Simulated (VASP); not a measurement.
# CaIr2 (Fd-3m) in VASP: further runs, part 2 of 2

VASP 6.6.1. The steps go on from the part before.

## Step 6: Single point, r2SCAN

This run uses another cell than the first one, of 17.88 Å³/atom.

POSCAR

```
CaIr2
1.0
    0.0000000000      3.7711580356      3.7711580356
    3.7711580356      0.0000000000      3.7711580356
    3.7711580356      3.7711580356      0.0000000000
Ca Ir
2 4
Direct
    0.2500000000      0.2500000000      0.2500000000
    0.0000000000      0.0000000000      0.0000000000
    0.6250000000      0.6250000000      0.6250000000
    0.1250000000      0.6250000000      0.6250000000
    0.6250000000      0.1250000000      0.6250000000
    0.6250000000      0.6250000000      0.1250000000
```

INCAR.step1

```
  PREC = Accurate
  ENCUT = 520
  ISMEAR = 0
  SIGMA = 0.1
  LREAL = False
  LASPH = True
  NELM = 60
  NBANDS = 37
  GGA = PE
  ALGO = Normal
  EDIFF = 1E-4
  LWAVE = True
  LCHARG = False
```

INCAR.step2

```
  PREC = Accurate
  ENCUT = 520
  EDIFF = 1E-7
  ISMEAR = 0
  SIGMA = 0.1
  LREAL = False
  LASPH = True
  NELM = 60
  ALGO = Normal
  ISIF = 2
  LWAVE = False
  LCHARG = False
  METAGGA = R2SCAN
  LMIXTAU = True
  NBANDS = 37
  ISTART = 1
```

KPOINTS

```
Automatic mesh
0
Gamma
  8 8 8
```

Potentials or basis: VASP PAW PBE potentials, release 64 (Ca_sv, Ir).

The run is started by

```
$ cat potpaw_PBE.64/Ca_sv/POTCAR potpaw_PBE.64/Ir/POTCAR > POTCAR
$ cp INCAR.step1 INCAR
$ mpirun -np 1 vasp_std > vasp.out
$ cp INCAR.step2 INCAR
$ mpirun -np 1 vasp_std > vasp.out
```

OUTCAR:

```text
PREC = Accurate
   ENCUT = 520
   EDIFF = 1E-7
   ISMEAR = 0
   LREAL = False
   LASPH = True
   NELM = 60
   ISIF = 2
   METAGGA = R2SCAN
   ISTART = 1

 ion  position               nearest neighbor table
   1  0.250  0.250  0.250-   3 3.13   4 3.13   5 3.13   3 3.13   4 3.13   6 3.13   3 3.13   5 3.13
                             6 3.13   4 3.13   5 3.13   6 3.13
   2  0.000  0.000  0.000-   3 3.13   5 3.13   6 3.13   3 3.13   4 3.13   6 3.13   3 3.13   4 3.13
                             5 3.13   4 3.13   5 3.13   6 3.13
   3  0.625  0.625  0.625-   4 2.67   5 2.67   6 2.67   6 2.67   5 2.67   4 2.67   2 3.13   1 3.13
                             2 3.13   1 3.13   2 3.13   1 3.13
   4  0.125  0.625  0.625-   3 2.67   6 2.67   5 2.67   3 2.67   5 2.67   6 2.67   1 3.13   2 3.13
                             1 3.13   2 3.13   1 3.13   2 3.13
   5  0.625  0.125  0.625-   3 2.67   6 2.67   3 2.67   4 2.67   6 2.67   4 2.67   2 3.13   1 3.13
                             2 3.13   1 3.13   1 3.13   2 3.13
   6  0.625  0.625  0.125-   3 2.67   3 2.67   4 2.67   5 2.67   5 2.67   4 2.67   2 3.13   1 3.13
                             2 3.13   1 3.13   1 3.13   2 3.13

  LATTYP: Found a face centered cubic cell.
 ALAT       =     7.5423160712

  Lattice vectors:

 A1 = (   0.0000000000,   3.7711580356,   3.7711580356)
 A2 = (   3.7711580356,   0.0000000000,   3.7711580356)
 A3 = (   3.7711580356,   3.7711580356,   0.0000000000)

Analysis of symmetry for initial positions (statically):
=====================================================================
 Subroutine PRICEL returns:
 Original cell was already a primitive cell.

 Routine SETGRP: Setting up the symmetry group for a
 face centered cubic supercell.

 Subroutine GETGRP returns: Found 48 space group operations
 (whereof 24 operations were pure point group operations)
 out of a pool of 48 trial point group operations.

The static configuration has the point symmetry T_d .
 The point group associated with its full space group is O_h .

Analysis of symmetry for dynamics (positions and initial velocities):
=====================================================================
 Subroutine PRICEL returns:
[... 139 lines left out ...]
  volume/ion in A,a.u.               =      17.88       120.64
  Fermi-wavevector in a.u.,A,eV,Ry     =   1.318215  2.491064 23.642703  1.737690
  Thomas-Fermi vector in A             =   2.448200
   LORBIT       =      0    0 simple, 1 ext, 2 COOP (PROOUT), +10 PAW based schemes
   METAGGA = R2SCAN    functional components
   LHFCALC =     F    Hartree Fock is set to
   AEXX    =    0.0000 exact exchange contribution
   IVDW    =     0    specifies the selected vdW correction
   LEPSILON=     F    determine dielectric tensor
   LRPA    =     F    only Hartree local field effects (RPA)
 non-spin polarized calculation
 Gauss-broadening in eV      SIGMA  =   0.10
  energy-cutoff  :      520.00
  volume of cell :      107.26
 maximum number of plane-waves:      2909
   NGX = 19   NGY = 19   NGZ = 19

 number of electron      56.0000003 magnetization

 Free energy of the ion-electron system (eV)
  ---------------------------------------------------
  ext. energy  EPLUGINS =         0.00000000
  ---------------------------------------------------
  free energy    TOTEN  =      -226.74409347 eV

  energy without entropy =     -226.71681379  energy(sigma->0) =     -226.73045363

 E-fermi :   6.3791     XC(G=0): -12.8328

 val. band max:        6.3646334248   @ k =   0.5000   0.0000   0.0000
 cond. band min:       6.3902682319   @ k =  -0.3750   0.2500   0.1250
 fundamental gap:      0.0256348071
 Fermi energy:         6.3791039876

 k-point     1 :       0.0000    0.0000    0.0000
  band No.  band energies     occupation
      1     -35.2133      2.00000
      2     -35.1236      2.00000
      3     -15.5060      2.00000
      4     -15.5060      2.00000
      5     -15.5059      2.00000
      6     -15.2805      2.00000
[... 949 lines left out ...]
     36      10.5693      0.00000
     37      11.3451      0.00000

 [... further k-points ...]
[... 5 lines left out ...]
  --------------------------------------------------------------------------------------
  -------------------------------------------------------------------------------------
  Total       -0.0480228     -0.0480228     -0.0480228      0.0000000      0.0000000      0.0000000
  in kB       -0.7173048     -0.7173048     -0.7173048      0.0000000      0.0000000      0.0000000
  external PRESSURE =      -0.7173048 kB  Pullay stress =       0.0000000 kB

 VOLUME and BASIS-vectors are now :
 -----------------------------------------------------------------------------
  energy-cutoff  :      520.00
  volume of cell :      107.26
      direct lattice vectors                 reciprocal lattice vectors
     0.000000000  3.771158036  3.771158036    -0.132585268  0.132585268  0.132585268
     3.771158036  0.000000000  3.771158036     0.132585268 -0.132585268  0.132585268
     3.771158036  3.771158036  0.000000000     0.132585268  0.132585268 -0.132585268

 POSITION                                       TOTAL-FORCE (eV/Angst)
 -----------------------------------------------------------------------------------
      1.88558      1.88558      1.88558         0.000000      0.000000      0.000000
      0.00000      0.00000      0.00000        -0.000000     -0.000000     -0.000000
      4.71395      4.71395      4.71395         0.000000     -0.000000      0.000000
      4.71395      2.82837      2.82837         0.000000     -0.000000      0.000000
      2.82837      4.71395      2.82837         0.000000     -0.000000      0.000000
      2.82837      2.82837      4.71395         0.000000     -0.000000      0.000000
 -----------------------------------------------------------------------------------
    total drift:                                0.000000      0.000000      0.000000

  FREE ENERGIE OF THE ION-ELECTRON SYSTEM (eV)
  ---------------------------------------------------
  free  energy   TOTEN  =      -226.7440934711 eV

  energy  without entropy=     -226.7168137885  energy(sigma->0) =     -226.73045363
```

OSZICAR.step1:

```text
N       E                     dE             d eps       ncg     rms          rms(c)
DAV:   1     0.587767561244E+03    0.58777E+03   -0.26021E+04  2146   0.152E+03
DAV:   2    -0.339903820390E+01   -0.59117E+03   -0.57068E+03  2146   0.471E+02
DAV:   3    -0.432461266010E+02   -0.39847E+02   -0.37806E+02  3304   0.112E+02
DAV:   4    -0.460607667205E+02   -0.28146E+01   -0.27871E+01  3420   0.255E+01
DAV:   5    -0.461272447299E+02   -0.66478E-01   -0.66407E-01  3239   0.327E+00    0.235E+01
DAV:   6    -0.426181784117E+02    0.35091E+01   -0.28345E+01  3037   0.329E+01    0.788E+00
DAV:   7    -0.421283890456E+02    0.48979E+00   -0.26740E+00  2949   0.109E+01    0.452E+00
DAV:   8    -0.420162570642E+02    0.11213E+00   -0.38371E-01  3088   0.367E+00    0.118E+00
DAV:   9    -0.419999516463E+02    0.16305E-01   -0.92381E-02  3347   0.212E+00    0.228E-01
DAV:  10    -0.419997740113E+02    0.17763E-03   -0.29593E-03  2710   0.371E-01    0.865E-02
DAV:  11    -0.419998098590E+02   -0.35848E-04   -0.36440E-04  2531   0.129E-01
   1 F= -.41999810E+02 E0= -.41985085E+02  d E =-.294501E-01
```

Run time: 11 min. Hardware: 1 thread of Intel Xeon 8259CL, shared host; peak memory 0.32 GiB.

Results:

```
Free energy            : -226.7441 eV
Pressure               : -0.1 GPa
Band gap on the k mesh : zero (bands 28 and 29 overlap by 1.29 eV)
```

Caveat: the PAW data sets were made with another functional, which shifts forces and pressure a little; spin-orbit coupling is left out, which moves the levels of the heavy elements.

## Step 7: Overview

```csv
cell,gap on the mesh (eV),pressure (GPa)
"a = 5.214 Å, angles 60.0°, 6 atoms",none,14.4
"a = 5.269 Å, angles 60.0°, 6 atoms",none,7.2
"a = 5.322 Å, angles 60.0°, 6 atoms",none,1.0
"a = 5.333 Å, angles 60.0°, 6 atoms",none,-0.1
```

Alike in all rows: task single point; level r2SCAN; potentials or basis VASP PAW PBE potentials, release 64 (Ca_sv, Ir); no spin polarisation; k mesh 8 × 8 × 8; cutoff (eV) 520; smearing gaussian 0.1 eV.

Caveats: the PAW data sets were made with another functional, which shifts forces and pressure a little; spin-orbit coupling is left out, which moves the levels of the heavy elements; the cell stands under pressure (at least some runs).

Total energies depend on the potentials used, so only differences within one code and one set of settings carry meaning.
